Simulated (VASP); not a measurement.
## Iridium: pressure against volume, fitted and tested on a withheld row

The database entry behind the starting cell differs from later determinations by our own check (0.1 to 0.3 % short, probably kX units), so it need not match the best structure at ambient conditions.

System: Iridium, 1 Ir in the cell, space group Fm-3m. From the study “Iridium: structure and properties in VASP”.

Method: r2SCAN with rVV10; plane waves and PAW (Ir) (VASP 6.6.1). Settings shared by all rows: PAW datasets (Ir), PAW release PBE 64, 12×12×12 k-mesh, ENCUT 400 eV, ISMEAR 1, SIGMA 0.2 eV. Spin-orbit coupling is left out, and with elements this heavy it would split and shift bands near the Fermi level. All values are for a static lattice at zero temperature.

Each row is one run; the cell is scaled evenly and the fractional positions agree within 0.0002.

Computed values, one withheld:

```csv
volume (Å³/atom),pressure (GPa)
13.362,28.08
13.646,17.56
13.93,?
14.214,-0.05
14.499,-7.35
14.783,-13.80
15.067,-19.50
```

**Question.** Fit the rows given and predict the pressure at volume = 13.93 Å³/atom.

**Law.** The bulk modulus is B = −dP/d ln V, and it changes with volume, so the pressure is fitted as a parabola in u = ln(V/14.214). In symbols, P = c0 + c1 u + c2 u², with pressure in GPa.

**Fit.** Least squares on 6 rows gives c0 = -0.01707, c1 = -391.836 and c2 = 1002.04.

```csv
volume (Å³/atom),u,computed,fit,computed − fit
13.362,-0.061813,28.08,28.032,0.048
13.646,-0.040781,17.56,17.629,-0.069
14.214,0,-0.05,-0.017,-0.033
14.499,0.019852,-7.35,-7.401,0.051
14.783,0.03925,-13.80,-13.853,0.053
15.067,0.05828,-19.50,-19.450,-0.050
```

At V = 14.214, where u = 0, the slope gives B = −dP/d ln V = 392 GPa. The fit crosses zero pressure at u = -4.4e-5, V = 14.21 Å³/atom.

**Prediction.** At volume = 13.93 Å³/atom, u = -0.020183, so the law predicts 8.299 GPa. The computed value is 8.20 GPa, 0.099 below the prediction (1.2 % of it). The row lies between fitted rows, so this is an interpolation. The miss is 1.9 times the rms residual of the fit, 0.052.

Wall times in the study that this comes from, which may hold more runs than are used here (VASP, SCF, r2SCAN+rVV10, Ir, 1 atom, k-mesh 12×12×12, cutoff 400 eV): 5 runs, 11 to 13 s each, on 2 MPI ranks of Intel Xeon 6975P-C (Granite Rapids), shared host.

[Lines on the potential files, build, host, timing and source positions are cut from VASP's logs without a mark.]

[Logs are printed without paths, hosts, clocks, repeated set-up lines and the standing remarks that a program may print on its own settings, such as how far it seeks lower states.]

[Hosts, paths, dates, database ids (printed as entryN), source tags and the programs' standing remarks are cut or masked in the printed files.]

[A measured line is paired with the nearest computed mode of its activity, which favours agreement.]

[In band tables of VASP the shares of atoms and orbitals are scaled to a sum of 1 inside the atoms' spheres.]
